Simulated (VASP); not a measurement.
# A VASP study of LaAsRuO (LDA): structure first, properties next, part 3 of 8

Wanted: the relaxed cell of LaAsRuO and its properties. The start is a computed cell from the Materials Project.

VASP 6.6.1; LDA, no spin polarisation; plane waves and PAW (La, As, Ru_pv, O).

Still holding for the runs below: This run has no spin polarisation, although Ru can carry a moment.

So far. Step 3 (Second relaxation): It ends with a largest force of 0.006 eV/Å and a pressure of -0.06 GPa. The volume moved by under 0.01 %: the run met its threshold at the first step. Step 4 (Density, ELF and potential (LDA)): In this run the pressure is -0.06 GPa, small enough to go on.

## (5) Bands along the symmetry lines (LDA)

Levels along the symmetry lines show where the bands peak and cross; KPOINTS_OPT computes them in the converged potential.

The input, INCAR:

```
SYSTEM = LaAsRuO
PREC = Accurate
ENCUT = 520
EDIFF = 1E-06
NELM = 100
ISMEAR = 0
SIGMA = 0.05
LREAL = .FALSE.
ALGO = Normal
GGA = CA
NBANDS = 56
LASPH = .TRUE.
LORBIT = 11
LWAVE = .FALSE.
LCHARG = .FALSE.
KPAR = 4
```

The input, POSCAR:

```
LaAsRuO
1.0
    4.0805177446      0.0000000000      0.0000000000
    0.0000000000      4.0805177446      0.0000000000
    0.0000000000      0.0000000000      8.7125498429
La As Ru O
2 2 2 2
Direct
    0.0000000000      0.5000000000      0.7903688671
    0.5000000000      0.0000000000      0.2096311329
    0.0000000000      0.5000000000      0.4321408285
    0.5000000000      0.0000000000      0.5678591715
    0.0000000000      0.0000000000      0.0000000000
    0.5000000000      0.5000000000      0.0000000000
    0.0000000000      0.0000000000      0.5000000000
    0.5000000000      0.5000000000      0.5000000000
```

The input, KPOINTS:

```
Automatic mesh
0
Gamma
6 6 3
0 0 0
```

The input, KPOINTS_OPT:

```
Line mode
12
Line-mode
Reciprocal
  0.00000000   0.00000000   0.00000000 GAMMA
  0.00000000   0.50000000   0.00000000 X

  0.00000000   0.50000000   0.00000000 X
  0.50000000   0.50000000   0.00000000 M

  0.50000000   0.50000000   0.00000000 M
  0.00000000   0.00000000   0.00000000 GAMMA

  0.00000000   0.00000000   0.00000000 GAMMA
  0.00000000   0.00000000   0.50000000 Z

  0.00000000   0.00000000   0.50000000 Z
  0.00000000   0.50000000   0.50000000 R

  0.00000000   0.50000000   0.50000000 R
  0.50000000   0.50000000   0.50000000 A

  0.50000000   0.50000000   0.50000000 A
  0.00000000   0.00000000   0.50000000 Z

  0.00000000   0.50000000   0.00000000 X
  0.00000000   0.50000000   0.50000000 R

  0.50000000   0.50000000   0.00000000 M
  0.50000000   0.50000000   0.50000000 A
```

PAW data sets: La, As, Ru_pv and O (LDA family, release 64).

Launch:

```bash
> mpirun -np 4 vasp_std
```

Output:

```text
[... set-up lines as in an earlier step ...]
 entering main loop
       N       E                     dE             d eps       ncg     rms          rms(c)
DAV:   1     0.803954134920E+03    0.80395E+03   -0.30876E+04  2808   0.188E+03
DAV:   2     0.867804289014E+02   -0.71717E+03   -0.64659E+03  2520   0.415E+02
DAV:   3    -0.457109265424E+02   -0.13249E+03   -0.11709E+03  2944   0.164E+02
DAV:   4    -0.608072729053E+02   -0.15096E+02   -0.14417E+02  3888   0.504E+01
DAV:   5    -0.616410231772E+02   -0.83375E+00   -0.82964E+00  4288   0.126E+01    0.154E+01
DAV:   6    -0.583680305807E+02    0.32730E+01   -0.69557E+01  3504   0.157E+01    0.138E+01
DAV:   7    -0.572553064995E+02    0.11127E+01   -0.26697E+01  3720   0.190E+01    0.818E+00
DAV:   8    -0.562636314481E+02    0.99168E+00   -0.75329E+00  3936   0.989E+00    0.321E+00
DAV:   9    -0.562272879747E+02    0.36343E-01   -0.62116E-01  3680   0.301E+00    0.125E+00
DAV:  10    -0.562109841035E+02    0.16304E-01   -0.10616E-01  3936   0.184E+00    0.316E-01
DAV:  11    -0.562112198480E+02   -0.23574E-03   -0.11116E-02  3688   0.423E-01    0.200E-01
DAV:  12    -0.562109853325E+02    0.23452E-03   -0.15047E-03  4040   0.184E-01    0.516E-02
DAV:  13    -0.562109934686E+02   -0.81361E-05   -0.29136E-04  3864   0.712E-02    0.190E-02
DAV:  14    -0.562109929141E+02    0.55458E-06   -0.28174E-05  3944   0.251E-02    0.798E-03
DAV:  15    -0.562109930084E+02   -0.94346E-07   -0.27721E-06  2584   0.108E-02
   1 F= -.56210993E+02 E0= -.56207876E+02  d E =-.623326E-02
 Start KPOINTS_OPT (optional k-point list driver)
k-point batch [1-20\108]
       N       E                     dE             ncg
DAV:   1     0.872969472188E+04   -0.18068E+05     2776
DAV:   2    -0.596239479275E+04   -0.14692E+05     2456
DAV:   3    -0.858505698255E+04   -0.26227E+04     3000
DAV:   4    -0.886767253935E+04   -0.28262E+03     3960
DAV:   5    -0.888700106864E+04   -0.19329E+02     4272
DAV:   6    -0.888808116082E+04   -0.10801E+01     3944
DAV:   7    -0.888815315872E+04   -0.71998E-01     4200
DAV:   8    -0.888815848859E+04   -0.53299E-02     3976
DAV:   9    -0.888815886632E+04   -0.37772E-03     4136
DAV:  10    -0.888815889760E+04   -0.31286E-04     3440
DAV:  11    -0.888815889975E+04   -0.21469E-05     2472
DAV:  12    -0.888815889996E+04   -0.21086E-06     2096
[...]
k-point batch [101-108\108]
       N       E                     dE             ncg
DAV:   1     0.282001308041E+05   -0.16124E+05     1088
DAV:   2     0.222688991105E+05   -0.59312E+04     1016
DAV:   3     0.212389158485E+05   -0.10300E+04     1216
DAV:   4     0.211318503676E+05   -0.10707E+03     1576
DAV:   5     0.211254303890E+05   -0.64200E+01     1704
DAV:   6     0.211250335522E+05   -0.39684E+00     1648
DAV:   7     0.211250082988E+05   -0.25253E-01     1664
DAV:   8     0.211250057408E+05   -0.25580E-02     1600
DAV:   9     0.211250055779E+05   -0.16292E-03     1592
DAV:  10     0.211250055574E+05   -0.20472E-04     1408
DAV:  11     0.211250055560E+05   -0.13714E-05     1088
DAV:  12     0.211250055558E+05   -0.18370E-06     1008
```

Run time: 2.3 min. Hardware: 4 MPI ranks of Intel Xeon 6975P-C (Granite Rapids), shared host; peak memory 1.6 GiB.

From OUTCAR (step 5):

```text
   k-points           NKPTS =     20   k-points in BZ     NKDIM =     20   number of bands    NBANDS=     56

   NELECT =      72.0000    total number of electrons

 E-fermi :   8.2776

 k-point     1 :       0.0000    0.0000    0.0000
  band No.  band energies     occupation
    ...
     31       6.3082      2.00000
     32       7.2617      2.00000
     33       7.8435      2.00000
     34       7.8575      2.00000
     35       7.8575      2.00000
     36       8.6336      0.00000
     37       9.7308      0.00000
     38      10.0571      0.00000
     39      10.0571      0.00000
     40      10.3050      0.00000
    ...

  Total       -0.0495767     -0.0495767     -0.0642240      0.0000000      0.0000000      0.0000000
  in kB       -0.5475358     -0.5475358     -0.7093039      0.0000000      0.0000000      0.0000000
  external PRESSURE =      -0.6014585 kB  Pullay stress =       0.0000000 kB

 POSITION                                       TOTAL-FORCE (eV/Angst)
 -----------------------------------------------------------------------------------
      0.00000      2.04026      6.88613         0.000000     -0.000000     -0.006492
      2.04026      0.00000      1.82642         0.000000     -0.000000      0.006492
      0.00000      2.04026      3.76505         0.000000      0.000000     -0.006210
      2.04026      0.00000      4.94750         0.000000     -0.000000      0.006210
      0.00000      0.00000      0.00000         0.000000     -0.000000     -0.000000
      2.04026      2.04026      0.00000         0.000000      0.000000     -0.000000
      0.00000      0.00000      4.35627         0.000000      0.000000     -0.000000
      2.04026      2.04026      4.35627         0.000000     -0.000000     -0.000000
 -----------------------------------------------------------------------------------
    total drift:                                0.000000      0.000000      0.000000

  FREE ENERGIE OF THE ION-ELECTRON SYSTEM (eV)
  ---------------------------------------------------
  free  energy   TOTEN  =       -56.2109930084 eV

  energy  without entropy=      -56.2047597465  energy(sigma->0) =      -56.20787638

[... 8 parts as in an earlier step ...]

[... 8 further parts left out ...]
```

Spin-orbit coupling is off here; with elements this heavy it splits and shifts levels by tenths of an eV or more.

This step gave:

```yaml
bands: 56
pressure: -0.06015 GPa
```

The electronic bands at the labelled points (eV, zero at the Fermi level; # counts the bands kept):

```
          point    #16    #17    #18    #19    #20   #21   #22   #23
              Γ  -0.43  -0.42  -0.42   0.36   1.45  1.78  1.78  2.03
0.45 of the way  -0.77  -0.74   0.09   0.13   0.35  0.94  1.50  1.61
              X  -0.99  -0.99  -0.55  -0.55   0.01  0.01  1.18  1.18
0.45 of the way  -0.65  -0.65  -0.10  -0.10   0.54  0.54  0.69  0.69
              M  -0.38  -0.38  -0.17  -0.17   0.76  0.76  1.44  1.44
0.45 of the way  -1.06  -0.55  -0.34  -0.24  -0.23  1.33  1.55  1.68
              Γ  -0.43  -0.42  -0.42   0.36   1.45  1.78  1.78  2.03
0.45 of the way  -0.48  -0.48   0.04   0.31   1.31  1.77  1.77  2.00
              Z  -0.55  -0.55   0.22   0.56   1.17  1.77  1.77  1.97
0.55 of the way  -0.75  -0.36  -0.34  -0.04   0.11  0.73  0.96  1.44
              R  -1.06  -1.06  -0.44  -0.44   0.07  0.07  1.61  1.61
0.55 of the way  -0.73  -0.73  -0.40  -0.40   0.80  0.80  1.33  1.33
              A  -0.38  -0.38  -0.20  -0.20   0.49  0.49  2.43  2.43
0.45 of the way  -1.17  -1.06  -0.35  -0.21  -0.05  1.12  1.48  1.54
              Z  -0.55  -0.55   0.22   0.56   1.17  1.77  1.77  1.97
      jump to X  -0.99  -0.99  -0.55  -0.55   0.01  0.01  1.18  1.18
0.55 of the way  -1.03  -1.03  -0.49  -0.49   0.06  0.06  1.38  1.38
              R  -1.06  -1.06  -0.44  -0.44   0.07  0.07  1.61  1.61
      jump to M  -0.38  -0.38  -0.17  -0.17   0.76  0.76  1.44  1.44
0.45 of the way  -0.38  -0.38  -0.18  -0.18   0.60  0.60  1.86  1.86
              A  -0.38  -0.38  -0.20  -0.20   0.49  0.49  2.43  2.43
```

Of the projections kept (La, As, Ru, O), the largest for each band there; the rest of the weight can lie on other orbitals:

```
point      #16      #17      #18      #19      #20      #21      #22      #23
    Γ  Ru 0.43  Ru 0.82  Ru 0.82  Ru 0.70  Ru 0.52  La 0.42  La 0.42  La 0.38
    X  Ru 0.82  Ru 0.82  Ru 0.41  Ru 0.41  Ru 0.39  Ru 0.39  Ru 0.30  Ru 0.30
    M  Ru 0.85  Ru 0.85  Ru 0.48  Ru 0.48  La 0.37  La 0.37  Ru 0.34  Ru 0.34
    Γ  Ru 0.43  Ru 0.82  Ru 0.82  Ru 0.70  Ru 0.52  La 0.42  La 0.42  La 0.38
    Z  Ru 0.78  Ru 0.78  Ru 0.59  As 0.46  Ru 0.66  La 0.36  La 0.36  La 0.52
    R  Ru 0.76  Ru 0.76  Ru 0.70  Ru 0.70  As 0.41  As 0.41  La 0.34  La 0.34
```

There is no gap at this level.

## (6) Density of states (LDA)

Here the states are counted by energy and projected on the atoms. The mesh is finer than in the run before.

INCAR: that of step 5 with these lines changed.

```diff
@@ -5,3 +5,3 @@
 NELM = 100
-ISMEAR = 0
+ISMEAR = -5
 SIGMA = 0.05
@@ -16 +16,2 @@
 KPAR = 4
+NEDOS = 2001
```

POSCAR is that of step 5.

The input, KPOINTS:

```
Automatic mesh
0
Gamma
8 8 4
0 0 0
```

Launch:

```bash
> mpirun -np 4 vasp_std
```

Output:

```text
[... set-up lines as in an earlier step ...]
 entering main loop
       N       E                     dE             d eps       ncg     rms          rms(c)
DAV:   1     0.805001495627E+03    0.80500E+03   -0.30846E+04  6344   0.187E+03
DAV:   2     0.845970740709E+02   -0.72040E+03   -0.65136E+03  5744   0.411E+02
DAV:   3    -0.458162409651E+02   -0.13041E+03   -0.11448E+03  6616   0.164E+02
DAV:   4    -0.608029680465E+02   -0.14987E+02   -0.14446E+02  8752   0.503E+01
DAV:   5    -0.616551358910E+02   -0.85217E+00   -0.84951E+00  9544   0.130E+01    0.154E+01
DAV:   6    -0.584142139388E+02    0.32409E+01   -0.72056E+01  7912   0.158E+01    0.137E+01
DAV:   7    -0.571969014283E+02    0.12173E+01   -0.27293E+01  8384   0.193E+01    0.815E+00
DAV:   8    -0.562724950971E+02    0.92441E+00   -0.74179E+00  8984   0.987E+00    0.337E+00
DAV:   9    -0.562175519228E+02    0.54943E-01   -0.78024E-01  8408   0.308E+00    0.129E+00
DAV:  10    -0.561988053190E+02    0.18747E-01   -0.10564E-01  8752   0.177E+00    0.373E-01
DAV:  11    -0.561982131237E+02    0.59220E-03   -0.14954E-02  9056   0.448E-01    0.204E-01
DAV:  12    -0.561981201841E+02    0.92940E-04   -0.12608E-03  8376   0.169E-01    0.540E-02
DAV:  13    -0.561981095870E+02    0.10597E-04   -0.26927E-04  9224   0.768E-02    0.177E-02
DAV:  14    -0.561981114235E+02   -0.18365E-05   -0.17014E-05  8816   0.204E-02    0.902E-03
DAV:  15    -0.561981091338E+02    0.22897E-05   -0.13215E-06  5264   0.713E-03    0.274E-03
DAV:  16    -0.561981084622E+02    0.67164E-06   -0.80582E-07  4392   0.672E-03
   1 F= -.56198108E+02 E0= -.56198108E+02  d E =0.000000E+00
 -----------------------------------------------------------------------------
|                                                                             |
|           W    W    AA    RRRRR   N    N  II  N    N   GGGG   !!!           |
|           W    W   A  A   R    R  NN   N  II  NN   N  G    G  !!!           |
|           W    W  A    A  R    R  N N  N  II  N N  N  G       !!!           |
|           W WW W  AAAAAA  RRRRR   N  N N  II  N  N N  G  GGG   !            |
|           WW  WW  A    A  R   R   N   NN  II  N   NN  G    G                |
|           W    W  A    A  R    R  N    N  II  N    N   GGGG   !!!           |
|                                                                             |
|     Tetrahedron method does not include variations of the Fermi             |
|     occupations, so forces and stress will be inaccurate. We suggest        |
|     using a different smearing scheme ISMEAR = 1 or 2 for metals in         |
|     relaxations.                                                            |
|                                                                             |
 -----------------------------------------------------------------------------
```

Run time: 72 s. Hardware: 4 MPI ranks; peak memory 1.8 GiB.

From OUTCAR (step 6):

```text
   k-points           NKPTS =     45   k-points in BZ     NKDIM =     45   number of bands    NBANDS=     56

   NELECT =      72.0000    total number of electrons

 E-fermi :   8.2629

 k-point     1 :       0.0000    0.0000    0.0000
  band No.  band energies     occupation
    ...
     31       6.3067      2.00000
     32       7.2649      2.00000
     33       7.8439      2.00000
     34       7.8557      2.00000
     35       7.8557      2.15055
     36       8.6338      0.00000
     37       9.7302      0.00000
     38      10.0574      0.00000
     39      10.0574      0.00000
     40      10.3045      0.00000
    ...

  Total        0.2420666      0.2420666     -0.8613784      0.0000000      0.0000000      0.0000000
  in kB        2.6734349      2.6734349     -9.5132466      0.0000000      0.0000000      0.0000000
  external PRESSURE =      -1.3887923 kB  Pullay stress =       0.0000000 kB

 POSITION                                       TOTAL-FORCE (eV/Angst)
 -----------------------------------------------------------------------------------
      0.00000      2.04026      6.88613        -0.000000     -0.000000      0.063214
      2.04026      0.00000      1.82642         0.000000      0.000000     -0.063214
      0.00000      2.04026      3.76505         0.000000      0.000000      0.084166
      2.04026      0.00000      4.94750         0.000000      0.000000     -0.084166
      0.00000      0.00000      0.00000         0.000000      0.000000      0.000000
      2.04026      2.04026      0.00000        -0.000000     -0.000000      0.000000
      0.00000      0.00000      4.35627         0.000000      0.000000      0.000000
      2.04026      2.04026      4.35627         0.000000     -0.000000      0.000000
 -----------------------------------------------------------------------------------
    total drift:                                0.000000      0.000000      0.000000

  FREE ENERGIE OF THE ION-ELECTRON SYSTEM (eV)
  ---------------------------------------------------
  free  energy   TOTEN  =       -56.1981084622 eV

  energy  without entropy=      -56.1981084622  energy(sigma->0) =      -56.19810846

[... 7 parts as in an earlier step ...]

[... 9 further parts left out ...]
```

On this mesh force components of up to 0.08 eV/Å appear, so the relaxed positions are not converged with the sampling. The DOS at the Fermi level is high for the number of transition-metal atoms. It is one value on this mesh and may be a narrow spike; if it stands, a magnetic instability is possible, which a run without spin can't show. With tetrahedra the forces and stress of a metal are not exact derivatives of the energy.

Numbers from this step:

```yaml
scf_cycles: 16
irreducible_k_points: 45
free_energy_toten: -56.1981 eV
fermi_energy: 8.263 eV
pressure: -0.1389 GPa
dos_at_the_fermi_level: 5.744 states/eV/cell
```

The density of states has structure finer than the step of the table below, so its rows give means over 1 eV, whole bins alone (the curve runs from -12.0 to 2.24 eV). Peaks (eV: height): total -1.8: 9.77, -1.2: 12.6, -0.8: 10.7, -0.2: 11.3; Ru d -1.8: 5.56, -1.2: 6.44, -0.8: 5.33, -0.2: 5.95; O p -5.9: 2.11, -5.1: 1.91, -4.8: 1.70, -3.2: 1.45; As p -1.1: 0.655, -0.8: 0.755, -0.2: 0.929, 1.3: 0.732; La f -0.2: 0.470, 1.6: 0.542.

States under -12.0 eV and over 2.2 eV are left out. The density of states by energy, zero at the Fermi level; means over each step; values in states/eV/cell:

```csv
energy (eV),total,Ru d,O p,As p,La f,As s
-11,1.41,6.5e-4,0.181,0.0167,6.9e-4,0.684
-10,0.432,1.3e-4,0.0490,0.00639,0,0.198
-9,0.453,1.7e-4,0.119,0.0496,1.7e-4,0.0930
-8,1.32,8.9e-4,0.505,0.208,6.7e-4,0.0466
-7,1.82,0.00271,0.764,0.249,6.9e-4,0.0376
-6,2.81,0.00515,1.40,0.302,0.00184,0.0227
-5,2.55,0.0163,1.38,0.134,0.00265,0.0686
-4,2.52,0.120,0.813,0.262,0.00702,0.220
-3,4.95,2.24,0.434,0.0829,0.0716,0.114
-2,6.86,3.64,0.233,0.112,0.125,0.0845
-1,8.76,4.48,0.244,0.523,0.251,0.0389
0,6.04,2.77,0.264,0.546,0.231,0.0614
1,4.72,0.676,0.367,0.432,0.251,0.0714
```

Force by atom:

```csv
atom,x (eV/Å),y (eV/Å),z (eV/Å),size
La1,0.0000,0.0000,0.0632,0.0632
La2,0.0000,0.0000,-0.0632,0.0632
As3,0.0000,0.0000,0.0842,0.0842
As4,0.0000,0.0000,-0.0842,0.0842
Ru5,0.0000,0.0000,0.0000,0.0000
Ru6,0.0000,0.0000,0.0000,0.0000
O7,0.0000,0.0000,0.0000,0.0000
O8,0.0000,0.0000,0.0000,0.0000
```

The finer mesh and the other smearing move the Fermi level by -0.01 eV from the 6×6×3 run, a small shift, which tests the Fermi level alone. Of the states within 0.3 eV of the Fermi level, the largest shares in the PAW spheres are Ru d 45 % and As p 10 %. The rest lies in smaller channels or between the spheres.

(Part 3 of 8 ends here.)

[Lines on the potential files, build, host, timing and source positions are cut from VASP's logs without a mark.]

[Logs are printed without paths, hosts, clocks, repeated set-up lines and the standing remarks that a program may print on its own settings, such as how far it seeks lower states.]

[Hosts, paths, dates, database ids (printed as entryN), source tags and the programs' standing remarks are cut or masked in the printed files.]

[A measured line is paired with the nearest computed mode of its activity, which favours agreement.]

[In band tables of VASP the shares of atoms and orbitals are scaled to a sum of 1 inside the atoms' spheres.]
